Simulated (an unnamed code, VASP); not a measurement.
## Cross-check of Al (Aluminum) between VASP and the unnamed code

Wanted: the spread between two codes on one cell, functional and k mesh. The cell is taken from a series of runs on this material, whose earlier steps may have relaxed, scaled, displaced or heated it; both programs get it as it stands.

Calculated with the unnamed code; plane waves, with VASP 6.6.1 beside it; r2SCAN.

### 1. The structure

It takes space group Fm-3m (No. 225, cubic). Conventional cell: a = 3.994 Å, b = 3.994 Å, c = 3.994 Å, α = 90.00°, β = 90.00°, γ = 90.00°. Nearest to Al lie 12 Al at 2.82 Å.

Coordinates:

```xyz
1
Lattice="0.0000 1.9969 1.9969 1.9969 0.0000 1.9969 1.9969 1.9969 0.0000" Properties=species:S:1:pos:R:3 pbc="T T T"
Al    0.0000    0.0000    0.0000
```

### 2. VASP: elastic constants, r2SCAN

Elastic constants are differences of stresses under small strains, so they test the stress and the mesh.

Lines of VASP's logs that name or quote its potential files are left out.

INCAR reads:

```
SYSTEM = Al
PREC = Accurate
ENCUT = 550
EDIFF = 1E-08
NELM = 120
ISMEAR = -1
SIGMA = 0.15
LREAL = .FALSE.
ALGO = Normal
METAGGA = R2SCAN
LASPH = .TRUE.
NBANDS = 7
LORBIT = 11
LWAVE = .FALSE.
LCHARG = .FALSE.
ISIF = 3
IBRION = 6
NFREE = 2
POTIM = 0.015
NSW = 1
GGA_COMPAT = .FALSE.
LMIXTAU = .TRUE.
KPAR = 2
```

POSCAR reads:

```
Al
1.0
    0.0000000000      1.9968553669      1.9968553669
    1.9968553669      0.0000000000      1.9968553669
    1.9968553669      1.9968553669      0.0000000000
Al
1
Direct
    0.0000000000      0.0000000000      0.0000000000
```

KPOINTS reads:

```
Automatic mesh
0
Gamma
22 22 22
0 0 0
```

PAW data sets: Al (PBE family, release 64).

Command:

```sh
> mpirun -np 2 vasp_std
```

Numbers of over 12 decimals in the logs are rounded to 6 here.

The log of the run:

```text
[banner, memory and clock lines left out]
running    2 mpi-ranks, on    1 nodes
 distrk:  each k-point on    1 cores,    2 groups
 distr:  one band on    1 cores,    1 groups

 POSCAR found type information on POSCAR Al
 POSCAR found :  1 types and       1 ions
|                                                                             |
|               ----> ADVICE to this user running VASP <----                  |
|                                                                             |
|     You enforced a specific xc type in the INCAR file but a different       |
|     [... a line on the potential file left out ...]
|     I HOPE YOU KNOW WHAT YOU ARE DOING!                                     |
|                                                                             |

 LDA part: xc-table for (None), standard interpolation
 POSCAR, INCAR and KPOINTS ok, starting setup
 FFT: planning ... GRIDC
 FFT: planning ... GRID_SOFT
 FFT: planning ... GRID
 WAVECAR not read
 entering main loop
       N       E                     dE             d eps       ncg     rms          rms(c)
DAV:   1    -0.503850663504E+01   -0.50385E+01   -0.94774E+02  4592   0.258E+02
DAV:   2    -0.691804815245E+01   -0.18795E+01   -0.18098E+01  6118   0.241E+01
DAV:   3    -0.692958910966E+01   -0.11541E-01   -0.11535E-01  6356   0.220E+00
DAV:   4    -0.692961561274E+01   -0.26503E-04   -0.26503E-04  7077   0.947E-02
DAV:   5    -0.692961563809E+01   -0.25358E-07   -0.25079E-07  6321   0.198E-03    0.306E+00
DAV:   6    -0.673798389715E+01    0.19163E+00   -0.10084E-01  5292   0.162E+00    0.188E+00
DAV:   7    -0.702415571974E+01   -0.28617E+00   -0.73021E-02  4907   0.141E+00    0.647E-01
DAV:   8    -0.669519103302E+01    0.32896E+00   -0.99992E-02  4851   0.163E+00    0.218E-01
DAV:   9    -0.675168238461E+01   -0.56491E-01   -0.41705E-02  4704   0.850E-01    0.101E-01
DAV:  10    -0.675301650514E+01   -0.13341E-02   -0.14471E-03  6636   0.239E-01    0.151E-01
DAV:  11    -0.675410862228E+01   -0.10921E-02   -0.23740E-04  5642   0.958E-02    0.120E-01
DAV:  12    -0.675231874173E+01    0.17899E-02   -0.58245E-04  5117   0.126E-01    0.511E-02
DAV:  13    -0.675231978898E+01   -0.10472E-05   -0.26106E-05  7406   0.364E-02    0.414E-02
DAV:  14    -0.675232778815E+01   -0.79992E-05   -0.26774E-06  5033   0.130E-02    0.403E-02
DAV:  15    -0.675231550664E+01    0.12282E-04   -0.17221E-05  5145   0.283E-02    0.388E-02
DAV:  16    -0.675230894787E+01    0.65588E-05   -0.11710E-05  5691   0.260E-02    0.346E-02
DAV:  17    -0.675231120684E+01   -0.22590E-05   -0.33569E-07  6300   0.563E-03    0.239E-02
DAV:  18    -0.675231451150E+01   -0.33047E-05   -0.82303E-07  4991   0.765E-03    0.309E-03
DAV:  19    -0.675231414665E+01    0.36485E-06   -0.89488E-08  5138   0.287E-03    0.411E-03
DAV:  20    -0.675231353804E+01    0.60861E-06   -0.53190E-08  5719   0.194E-03    0.160E-03
DAV:  21    -0.675231338815E+01    0.14989E-06   -0.19216E-08  4704   0.163E-03    0.411E-04
DAV:  22    -0.675231339762E+01   -0.94732E-08   -0.20851E-09  2723   0.357E-04
   1 F= -.67523134E+01 E0= -.67393067E+01  d E =-.260134E-01
[... from here on, the cycles between the ionic steps are left out ...]
   2 F= -.67502829E+01 E0= -.67370155E+01  d E =-.265348E-01
   7 F= -.67509937E+01 E0= -.67381049E+01  d E =-.257777E-01
   8 F= -.67517589E+01 E0= -.67387446E+01  d E =-.260285E-01
   9 F= -.67517589E+01 E0= -.67387446E+01  d E =-.260285E-01
  10 F= -.67517589E+01 E0= -.67387446E+01  d E =-.260285E-01
  11 F= -.67517589E+01 E0= -.67387446E+01  d E =-.260285E-01
  12 F= -.67517589E+01 E0= -.67387446E+01  d E =-.260285E-01
  13 F= -.67517589E+01 E0= -.67387446E+01  d E =-.260285E-01
  14 F= -.67523158E+01 E0= -.67393091E+01  d E =-.260134E-01
 Finite differences progress:
  Degree of freedom:   7/  7
  Displacement:        1/  2
  Total:              13/ 14
 bond charge predicted
       N       E                     dE             d eps       ncg     rms          rms(c)
DAV:   1    -0.675222251933E+01    0.93247E-04   -0.66764E-02  4844   0.167E+00    0.589E-02
DAV:   2    -0.675231202003E+01   -0.89501E-04   -0.41972E-04  7182   0.170E-01    0.369E-02
DAV:   3    -0.675230930477E+01    0.27153E-05   -0.33887E-05  5908   0.336E-02    0.148E-03
DAV:   4    -0.675231167924E+01   -0.23745E-05   -0.15255E-05  6440   0.221E-02    0.993E-04
DAV:   5    -0.675231319775E+01   -0.15185E-05   -0.16164E-05  5782   0.203E-02    0.239E-04
DAV:   6    -0.675231544336E+01   -0.22456E-05   -0.61598E-06  5313   0.128E-02    0.252E-05
DAV:   7    -0.675231580527E+01   -0.36191E-06   -0.12366E-07  6825   0.295E-03    0.399E-05
DAV:   8    -0.675231580415E+01    0.11158E-08   -0.45985E-09  4200   0.458E-04
  15 F= -.67523158E+01 E0= -.67393091E+01  d E =-.260134E-01
 Finite differences progress:
  Degree of freedom:   7/  7
  Displacement:        2/  2
  Total:              14/ 14
```

OUTCAR, selected parts (step 2):

```text
ion  position               nearest neighbor table
   1  0.000  0.000  0.000-

  LATTYP: Found a face centered cubic cell.
 ALAT       =     3.9937107338

 Subroutine GETGRP returns: Found 48 space group operations
 (whereof 48 operations were pure point group operations)

The static configuration has the point symmetry O_h .

 Found    328 irreducible k-points:

   k-points           NKPTS =    328   k-points in BZ     NKDIM =    328   number of bands    NBANDS=      7

   dimension x,y,z NGX =    24 NGY =   24 NGZ =   24
   dimension x,y,z NGXF=    48 NGYF=   48 NGZF=   48

   ENCUT  =  550.0 eV  40.42 Ry    6.36 a.u.   5.40  5.40  5.40*2*pi/ulx,y,z

   NELECT =       3.0000    total number of electrons

 k-points in reciprocal lattice and weights: Automatic mesh
   0.00000000  0.00000000  0.00000000       0.000
   0.04545455  0.00000000  0.00000000       0.001
   0.09090909  0.00000000  0.00000000       0.001
   0.13636364  0.00000000  0.00000000       0.001
   0.18181818  0.00000000  0.00000000       0.001
   0.22727273  0.00000000  0.00000000       0.001
   0.27272727  0.00000000  0.00000000       0.001
   0.31818182  0.00000000  0.00000000       0.001
   0.36363636  0.00000000  0.00000000       0.001
[...]
-0.27272727  0.45454545  0.22727273       0.002
  -0.27272727  0.50000000  0.22727273       0.001

 average (electrostatic) potential at core
       1 -75.1463

 E-fermi :   8.3869

 k-point     1 :       0.0000    0.0000    0.0000
  band No.  band energies     occupation
      1      -3.7013      2.00000
      2      21.9166      0.00000
      3      21.9166      0.00000
      4      21.9166      0.00000
      5      24.1083      0.00000
      6      24.1083      0.00000
    ...

 k-point     2 :       0.0455    0.0000    0.0000
  band No.  band energies     occupation
      1      -3.6402      2.00000
      2      20.7857      0.00000
      3      21.7352      0.00000
      4      21.7352      0.00000
      5      24.3876      0.00000
      6      24.3876      0.00000
    ...

 k-point     3 :       0.0909    0.0000    0.0000
  band No.  band energies     occupation
      1      -3.4571      2.00000
      2      18.8858      0.00000
      3      21.3576      0.00000
      4      21.3576      0.00000
      5      24.5888      0.00000
      6      25.0518      0.00000
    ...

  Total       -0.0241381     -0.0241381     -0.0241381      0.0000000     -0.0000000      0.0000000
  in kB       -2.4285281     -2.4285281     -2.4285281      0.0000000     -0.0000000      0.0000000
  external PRESSURE =      -2.4285281 kB  Pullay stress =       0.0000000 kB

  energy-cutoff  :      550.00
  volume of cell :       15.92
      direct lattice vectors                 reciprocal lattice vectors
     0.000000000  1.996855367  1.996855367    -0.250393698  0.250393698  0.250393698
     1.996855367  0.000000000  1.996855367     0.250393698 -0.250393698  0.250393698
     1.996855367  1.996855367  0.000000000     0.250393698  0.250393698 -0.250393698

 POSITION                                       TOTAL-FORCE (eV/Angst)
 -----------------------------------------------------------------------------------
     -0.01500      0.00000      0.00000        -0.000000      0.000000     -0.000000
 -----------------------------------------------------------------------------------
    total drift:                               -0.000318     -0.000000     -0.000000

  FREE ENERGIE OF THE ION-ELECTRON SYSTEM (eV)
  ---------------------------------------------------
  free  energy   TOTEN  =        -6.7523158042 eV

  energy  without entropy=       -6.7263024208  energy(sigma->0) =       -6.73930911

  SYMMETRIZED ELASTIC MODULI (kBar)
 Direction    XX          YY          ZZ          XY          YZ          ZX
 --------------------------------------------------------------------------------
 XX        1494.4957    630.0092    630.0092      0.0000     -0.0000      0.0000
 YY         630.0092   1494.4957    630.0092      0.0000     -0.0000      0.0000
 ZZ         630.0092    630.0092   1494.4957     -0.0000      0.0000      0.0000
 XY           0.0000      0.0000     -0.0000    496.8222      0.0000     -0.0000
 YZ          -0.0000     -0.0000      0.0000      0.0000    496.8222      0.0000
 ZX           0.0000      0.0000      0.0000     -0.0000      0.0000    496.8222
 --------------------------------------------------------------------------------

 Eigenvectors and eigenvalues of the dynamical matrix
 ----------------------------------------------------

   1 f/i=    0.000000 THz     0.000000 2PiTHz    0.000000 cm-1     0.000000 meV
             X         Y         Z           dx          dy          dz
      0.000000  0.000000  0.000000     0.196116   -0.980581    0.000000

   2 f/i=    0.000000 THz     0.000000 2PiTHz    0.000000 cm-1     0.000000 meV
             X         Y         Z           dx          dy          dz
      0.000000  0.000000  0.000000    -0.980581   -0.196116    0.000000

   3 f/i=    0.000000 THz     0.000000 2PiTHz    0.000000 cm-1     0.000000 meV
             X         Y         Z           dx          dy          dz
      0.000000  0.000000  0.000000     0.000000    0.000000    1.000000

 ELASTIC MODULI CONTR FROM IONIC RELAXATION (kBar)
 Direction    XX          YY          ZZ          XY          YZ          ZX
 --------------------------------------------------------------------------------
 XX           0.0000      0.0000      0.0000      0.0000      0.0000      0.0000
 YY           0.0000      0.0000      0.0000      0.0000      0.0000      0.0000
 ZZ           0.0000      0.0000      0.0000      0.0000      0.0000      0.0000
 XY           0.0000      0.0000      0.0000      0.0000      0.0000      0.0000
 YZ           0.0000      0.0000      0.0000      0.0000      0.0000      0.0000
 ZX           0.0000      0.0000      0.0000      0.0000      0.0000      0.0000
 --------------------------------------------------------------------------------

 TOTAL ELASTIC MODULI (kBar)
 Direction    XX          YY          ZZ          XY          YZ          ZX
 --------------------------------------------------------------------------------
 XX        1494.4957    630.0092    630.0092      0.0000     -0.0000      0.0000
 YY         630.0092   1494.4957    630.0092      0.0000     -0.0000      0.0000
 ZZ         630.0092    630.0092   1494.4957     -0.0000      0.0000      0.0000
 XY           0.0000      0.0000     -0.0000    496.8222      0.0000     -0.0000
 YZ          -0.0000     -0.0000      0.0000      0.0000    496.8222      0.0000
 ZX           0.0000      0.0000      0.0000     -0.0000      0.0000    496.8222
 --------------------------------------------------------------------------------

 total charge
# of ion       s       p       d       tot
------------------------------------------
    1        0.417   0.367   0.000   0.784

[... 3 further parts left out ...]
```

CONTCAR:

```
Al
   1.00000000000000
     0.0000000000000000    1.9968553669000000    1.9968553669000000
     1.9968553669000000    0.0000000000000000    1.9968553669000000
     1.9968553669000000    1.9968553669000000    0.0000000000000000
  Al
     1
Direct
     0.0037559054723344   -0.0037559054723344   -0.0037559054723344
```

This run has no spin polarisation. Its electron count is odd, so without a moment it is a metal by construction.

Levels, forces or a CONTCAR printed for this step are those of its last displaced cell, not of the structure at rest.

(Part 1 of 2 ends here.)

[Lines on the potential files, build, host, timing and source positions are cut from VASP's logs without a mark.]

[Logs are printed without paths, hosts, clocks, repeated set-up lines and the standing remarks that a program may print on its own settings, such as how far it seeks lower states.]

[Hosts, paths, dates, database ids (printed as entryN), source tags and the programs' standing remarks are cut or masked in the printed files.]

[VASP runs that did not converge can be left out without a line of their own.]
